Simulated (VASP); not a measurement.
# ZrHg3 (Pm-3m) in VASP: relaxation of the atoms with r2SCAN

Aim: the relaxation of the atoms of ZrHg3 with r2SCAN.

All numbers are computed with VASP 6.6.1; they aren't measurements. Logs are shortened: lines on timing, memory, paths and dates and some standing lists are left out, and cuts for length are marked.

## Step 1: The cell of the first run

Symmetry: Pm-3m, No. 221, cubic system. Conventional cell: a = 4.439 Å, b = 4.439 Å, c = 4.439 Å, α = 90.00°, β = 90.00°, γ = 90.00°. Within 4.1 Å of Zr (site symmetry m-3m) lie 12 Hg at 3.14 Å. Hg (site symmetry 4/mmm) has 4 Zr at 3.14 Å and 8 Hg at 3.14 Å within 4.1 Å.

## Step 2: Relaxation of the atoms, r2SCAN

File POSCAR:

```
ZrHg3
1.0
    4.4392820900      0.0000000000      0.0000000000
    0.0000000000      4.4392820900      0.0000000000
    0.0000000000      0.0000000000      4.4392820900
Zr Hg
1 3
Direct
    0.0000000000      0.0000000000      0.0000000000
    0.0000000000      0.5000000000      0.5000000000
    0.5000000000      0.0000000000      0.5000000000
    0.5000000000      0.5000000000      0.0000000000
```

File INCAR.step1:

```
SYSTEM = ZrHg3
PREC     = Accurate       ! precision mode
ENCUT    = 520            ! plane-wave cutoff, eV
ISMEAR   = -1             ! smearing method
SIGMA    = 0.1            ! smearing width, eV
LREAL    = .FALSE.        ! projectors in reciprocal space
LASPH    = .TRUE.         ! aspherical terms in the spheres
NELM     = 60             ! most SCF steps
GGA      = PE             ! functional
ALGO     = Normal         ! electronic algorithm
EDIFF    = 1E-4           ! SCF threshold, eV
LWAVE    = .TRUE.         ! write WAVECAR
LCHARG   = .FALSE.        ! write CHGCAR
KPAR     = 4
```

File INCAR.step2:

```
SYSTEM = ZrHg3
PREC     = Accurate       ! precision mode
ENCUT    = 520            ! plane-wave cutoff, eV
EDIFF    = 1E-6           ! SCF threshold, eV
ISMEAR   = -1             ! smearing method
SIGMA    = 0.1            ! smearing width, eV
LREAL    = .FALSE.        ! projectors in reciprocal space
LASPH    = .TRUE.         ! aspherical terms in the spheres
NELM     = 60             ! most SCF steps
ALGO     = Normal         ! electronic algorithm
ISIF     = 2              ! what is computed and relaxed
LWAVE    = .FALSE.        ! write WAVECAR
LCHARG   = .FALSE.        ! write CHGCAR
METAGGA  = R2SCAN         ! meta-GGA
LMIXTAU  = .TRUE.       
IBRION   = 2              ! ionic algorithm
NSW      = 50             ! ionic steps
EDIFFG   = -0.01          ! ionic threshold
ISTART   = 1            
KPAR     = 4
```

File KPOINTS:

```
Automatic mesh
0
G
  8 8 8
  0 0 0
```

Potentials or basis: VASP PAW PBE potentials, release 64 (Zr_sv, Hg).

Run with:

```sh
cat potpaw_PBE.64/Zr_sv/POTCAR potpaw_PBE.64/Hg/POTCAR > POTCAR
cp INCAR.step1 INCAR
mpirun -np 4 vasp_std > vasp.out
cp INCAR.step2 INCAR
mpirun -np 4 vasp_std > vasp.out
```

OUTCAR:

```text
SYSTEM = ZrHg3
   PREC = Accurate
   ENCUT = 520
   EDIFF = 1E-6
   ISMEAR = -1
   LREAL = .FALSE.
   LASPH = .TRUE.
   NELM = 60
   ISIF = 2
   METAGGA = R2SCAN
   IBRION = 2
   NSW = 50
   EDIFFG = -0.01
   ISTART = 1

 ion  position               nearest neighbor table
   1  0.000  0.000  0.000-   2 3.14   3 3.14   4 3.14   2 3.14   3 3.14   2 3.14   4 3.14   2 3.14
                             3 3.14   4 3.14   3 3.14   4 3.14
   2  0.000  0.500  0.500-   1 3.14   3 3.14   4 3.14   1 3.14   4 3.14   1 3.14   3 3.14   1 3.14
                             3 3.14   4 3.14   4 3.14   3 3.14
   3  0.500  0.000  0.500-   1 3.14   2 3.14   4 3.14   1 3.14   4 3.14   2 3.14   4 3.14   4 3.14
                             1 3.14   2 3.14   1 3.14   2 3.14
   4  0.500  0.500  0.000-   1 3.14   2 3.14   3 3.14   2 3.14   3 3.14   1 3.14   3 3.14   3 3.14
                             1 3.14   2 3.14   2 3.14   1 3.14

  LATTYP: Found a simple cubic cell.
 ALAT       =     4.4392820900

  Lattice vectors:

 A1 = (   4.4392820900,   0.0000000000,   0.0000000000)
 A2 = (   0.0000000000,   4.4392820900,   0.0000000000)
 A3 = (   0.0000000000,   0.0000000000,   4.4392820900)

Analysis of symmetry for initial positions (statically):
=====================================================================
 Subroutine PRICEL returns:
 Original cell was already a primitive cell.

 Routine SETGRP: Setting up the symmetry group for a
 simple cubic supercell.

 Subroutine GETGRP returns: Found 48 space group operations
 (whereof 48 operations were pure point group operations)
 out of a pool of 48 trial point group operations.

The static configuration has the point symmetry O_h .

Analysis of symmetry for dynamics (positions and initial velocities):
=====================================================================
 Subroutine PRICEL returns:
 Original cell was already a primitive cell.

 Routine SETGRP: Setting up the symmetry group for a
 simple cubic supercell.

 Subroutine GETGRP returns: Found 48 space group operations
 (whereof 48 operations were pure point group operations)
 out of a pool of 48 trial point group operations.

The dynamic configuration has the point symmetry O_h .

 Subroutine INISYM returns: Found 48 space group operations
 (whereof 48 operations are pure point group operations),
 and found     1 'primitive' translations

----------------------------------------------------------------------------------------

                                     Primitive cell

  volume of cell :      87.4859

  direct lattice vectors                    reciprocal lattice vectors
     4.439282090  0.000000000  0.000000000     0.225261648  0.000000000  0.000000000
     0.000000000  4.439282090  0.000000000     0.000000000  0.225261648  0.000000000
     0.000000000  0.000000000  4.439282090     0.000000000  0.000000000  0.225261648

  length of vectors
     4.439282090  4.439282090  4.439282090     0.225261648  0.225261648  0.225261648

  position of ions in fractional coordinates (direct lattice)
     0.000000000  0.000000000  0.000000000
     0.000000000  0.500000000  0.500000000
     0.500000000  0.000000000  0.500000000
     0.500000000  0.500000000  0.000000000

  ion indices of the primitive-cell ions
   primitive index   ion index
                 1           1
                 2           2
                 3           3
                 4           4

----------------------------------------------------------------------------------------

 KPOINTS: Automatic mesh

Automatic generation of k-mesh.
 Grid dimensions read from file:
 generate k-points for:    8    8    8

 Generating k-lattice:

  Cartesian coordinates                     Fractional coordinates (reciprocal lattice)
     0.028157706  0.000000000  0.000000000     0.125000000  0.000000000  0.000000000
     0.000000000  0.028157706  0.000000000     0.000000000  0.125000000  0.000000000
     0.000000000  0.000000000  0.028157706     0.000000000  0.000000000  0.125000000

  Length of vectors
     0.028157706  0.028157706  0.028157706

  Shift w.r.t. Gamma in fractional coordinates (k-lattice)
     0.000000000  0.000000000  0.000000000

 Subroutine IBZKPT returns following result:
 ===========================================

 Found     35 irreducible k-points:

 Following reciprocal coordinates:
            Coordinates               Weight
  0.000000  0.000000  0.000000      1.000000
  0.125000  0.000000  0.000000      6.000000
  0.250000  0.000000  0.000000      6.000000
  0.375000  0.000000  0.000000      6.000000
  0.500000  0.000000  0.000000      3.000000
  0.125000  0.125000  0.000000     12.000000
[... 16 lines left out ...]
  0.375000  0.375000  0.125000     24.000000
  0.500000  0.375000  0.125000     24.000000
 [... further k-points ...]
   k-points           NKPTS =     35   k-points in BZ     NKDIM =     35   number of bands    NBANDS=     28
   number of dos      NEDOS =    301   number of ions     NIONS =      4
   total plane-waves  NPLWV =  46656
   dimension x,y,z NGX =    36 NGY =   36 NGZ =   36
   dimension x,y,z NGXF=    72 NGYF=   72 NGZF=   72
   ions per type =               1   3
   NGX,Y,Z   is equivalent  to a cutoff of  13.48, 13.48, 13.48 a.u.
   NGXF,Y,Z  is equivalent  to a cutoff of  26.96, 26.96, 26.96 a.u.
 SYSTEM =  ZrHg3
   PREC   = accura    normal or accurate (medium, high low for compatibility)
   ISTART =      1    job   : 0-new  1-cont  2-samecut
   ICHARG =      0    charge: 1-file 2-atom 10-const
   ISPIN  =      1    spin polarized calculation?
   LNONCOLLINEAR =      F non collinear calculations
   LSORBIT =      F    spin-orbit coupling
   LASPH  =      T    aspherical Exc in radial PAW
   ENCUT  =  520.0 eV  38.22 Ry    6.18 a.u.   8.25  8.25  8.25*2*pi/ulx,y,z
   NELM   =     60;   NELMIN=  2; NELMDL=  0     # of ELM steps
   EDIFF  = 0.1E-05   stopping-criterion for ELM
   LREAL  =      F    real-space projection
   EDIFFG = -.1E-01   stopping-criterion for IOM
   NSW    =     50    number of steps for IOM
   IBRION =      2    ionic relax: 0-MD 1-quasi-New 2-CG
   NFREE  =      1    steps in history (QN), initial steepest desc. (CG)
   ISIF   =      2    stress and relaxation
   ISYM   =      2    0-nonsym 1-usesym 2-fastsym
   POTIM  = 0.5000    time-step for ionic-motion
   TEBEG  =    0.0;   TEEND  =   0.0 temperature during run
   PSTRESS=    0.0 pullay stress
   NELECT =      48.0000    total number of electrons
   NUPDOWN=      -1.0000    fix difference up-down
   EMIN   =  10.00;   EMAX   =-10.00  energy-range for DOS
   EFERMI =   0.00;   METHOD = LEGACY
   ISMEAR =    -1;   SIGMA  =   0.10  broadening in eV -4-tet -1-fermi 0-gaus
   EFERMI_NEDOS =   21; number of points for ismear=-14 and -15
   IALGO  =     38    algorithm
   IMIX   =      4    mixing-type and parameters
     AMIX     =   0.40;   BMIX     =  1.00
     AMIX_MAG =   1.60;   BMIX_MAG =  1.00
  volume/ion in A,a.u.               =      21.87       147.60
  Fermi-wavevector in a.u.,A,eV,Ry     =   1.340219  2.532647 24.438614  1.796187
  Thomas-Fermi vector in A             =   2.468549
   LORBIT       =      0    0 simple, 1 ext, 2 COOP (PROOUT), +10 PAW based schemes
   METAGGA = R2SCAN    functional components
   LHFCALC =     F    Hartree Fock is set to
   AEXX    =    0.0000 exact exchange contribution
   IVDW    =     0    specifies the selected vdW correction
   LEPSILON=     F    determine dielectric tensor
   LRPA    =     F    only Hartree local field effects (RPA)
 conjugate gradient relaxation of ions
 non-spin polarized calculation
  energy-cutoff  :      520.00
  volume of cell :       87.49
 maximum number of plane-waves:      2375
 NGX is ok and might be reduce to    36
   NGX = 17   NGY = 17   NGZ = 17

 number of electron      47.9999990 magnetization

 Free energy of the ion-electron system (eV)
  ---------------------------------------------------
  ext. energy  EPLUGINS =         0.00000000
  ---------------------------------------------------
  free energy    TOTEN  =      -171.28827762 eV

  energy without entropy =     -171.18184755  energy(sigma->0) =     -171.23506258

 E-fermi :   5.0216     XC(G=0): -12.1898

 val. band max:        5.0158345024   @ k =   0.2500   0.2500   0.0000
 cond. band min:       5.0387421293   @ k =   0.1250   0.1250   0.0000
 fundamental gap:      0.0229076269
 Fermi energy:         5.0216465704

 k-point     1 :       0.0000    0.0000    0.0000
  band No.  band energies     occupation
      1     -46.2735      2.00000
      2     -23.5795      2.00000
      3     -23.5795      2.00000
      4     -23.5795      2.00000
      5      -4.5619      2.00000
      6      -3.6179      2.00000
[... 20 lines left out ...]
     27       7.0989      0.00000
     28       7.0989      0.00000

 k-point     2 :       0.1250    0.0000    0.0000
  band No.  band energies     occupation
      1     -46.2734      2.00000
      2     -23.5833      2.00000
      3     -23.5797      2.00000
      4     -23.5797      2.00000
      5      -4.4130      2.00000
      6      -3.5557      2.00000
[... 20 lines left out ...]
     27       7.2484      0.00000
     28       7.2484      0.00000

 k-point     3 :       0.2500    0.0000    0.0000
  band No.  band energies     occupation
      1     -46.2731      2.00000
      2     -23.5924      2.00000
      3     -23.5803      2.00000
      4     -23.5803      2.00000
      5      -3.9995      2.00000
      6      -3.4209      2.00000
[... 20 lines left out ...]
     27       7.1116      0.00000
     28       7.7750      0.00000

 k-point     4 :       0.3750    0.0000    0.0000
  band No.  band energies     occupation
      1     -46.2728      2.00000
      2     -23.6015      2.00000
      3     -23.5808      2.00000
      4     -23.5808      2.00000
      5      -3.5225      2.00000
      6      -3.3301      2.00000
[... 578 lines left out ...]
     27       7.5948      0.00000
     28       7.7086      0.00000

 k-point    23 :       0.3750    0.3750    0.1250
  band No.  band energies     occupation
      1     -46.2723      2.00000
      2     -23.5981      2.00000
      3     -23.5964      2.00000
      4     -23.5839      2.00000
      5      -3.3311      2.00000
      6      -3.0687      2.00000
[... 20 lines left out ...]
     27       7.3111      0.00000
     28       7.7248      0.00000

 k-point    24 :       0.5000    0.3750    0.1250
  band No.  band energies     occupation
      1     -46.2722      2.00000
      2     -23.6000      2.00000
      3     -23.5967      2.00000
      4     -23.5840      2.00000
      5      -3.2271      2.00000
      6      -3.1354      2.00000
[... 20 lines left out ...]
     27       7.4762      0.00000
     28       7.5286      0.00000

 [... further k-points ...]

------------------------ aborting loop because EDIFF is reached ----------------------------------------

  FORCE on cell =-STRESS in cart. coord.  units (eV):
  Direction    XX          YY          ZZ          XY          YZ          ZX
  --------------------------------------------------------------------------------------
  -------------------------------------------------------------------------------------
  Total       -0.7152999     -0.7152999     -0.7152999      0.0000000      0.0000000     -0.0000000
  in kB      -13.0996757    -13.0996757    -13.0996757      0.0000000      0.0000000     -0.0000000
  external PRESSURE =     -13.0996757 kB  Pullay stress =       0.0000000 kB

 VOLUME and BASIS-vectors are now :
 -----------------------------------------------------------------------------
  energy-cutoff  :      520.00
  volume of cell :       87.49
      direct lattice vectors                 reciprocal lattice vectors
     4.439282090  0.000000000  0.000000000     0.225261648  0.000000000  0.000000000
     0.000000000  4.439282090  0.000000000     0.000000000  0.225261648  0.000000000
     0.000000000  0.000000000  4.439282090     0.000000000  0.000000000  0.225261648

 POSITION                                       TOTAL-FORCE (eV/Angst)
 -----------------------------------------------------------------------------------
      0.00000      0.00000      0.00000         0.000000      0.000000      0.000000
      0.00000      2.21964      2.21964         0.000000      0.000000      0.000000
      2.21964      0.00000      2.21964         0.000000      0.000000      0.000000
      2.21964      2.21964      0.00000         0.000000      0.000000      0.000000
 -----------------------------------------------------------------------------------
    total drift:                                0.000000      0.000000      0.000000

  FREE ENERGIE OF THE ION-ELECTRON SYSTEM (eV)
  ---------------------------------------------------
  free  energy   TOTEN  =      -171.2882776157 eV

  energy  without entropy=     -171.1818475509  energy(sigma->0) =     -171.23506258

 reached required accuracy - stopping structural energy minimisation
```

Wall time 1.8 min (4 MPI ranks of AMD EPYC 7R43 (Zen 3), shared host); peak memory 0.23 GiB.

What came out:

- Free energy: -171.2883 eV
- Pressure after relaxing: -1.3 GPa
- Band gap on the k mesh: zero (bands 24 and 25 overlap by 2.14 eV)

Final structure:
```yaml
crystal:
  lattice:
    - [4.43928, 0.00000, 0.00000]
    - [0.00000, 4.43928, 0.00000]
    - [0.00000, 0.00000, 4.43928]
  atoms:
    - { symbol: Zr, position: [0.00000, 0.00000, 0.00000] }
    - { symbol: Hg, position: [0.00000, 0.50000, 0.50000] }
    - { symbol: Hg, position: [0.50000, 0.00000, 0.50000] }
    - { symbol: Hg, position: [0.50000, 0.50000, 0.00000] }
```

Caveat: the relaxation stopped at its first step, so nothing moved; the PAW data sets were made with another functional, which shifts forces and pressure a little; spin-orbit coupling is left out, which moves the levels of the heavy elements.

The gap in the log of VASP goes by the Fermi energy; the results here count the filled bands.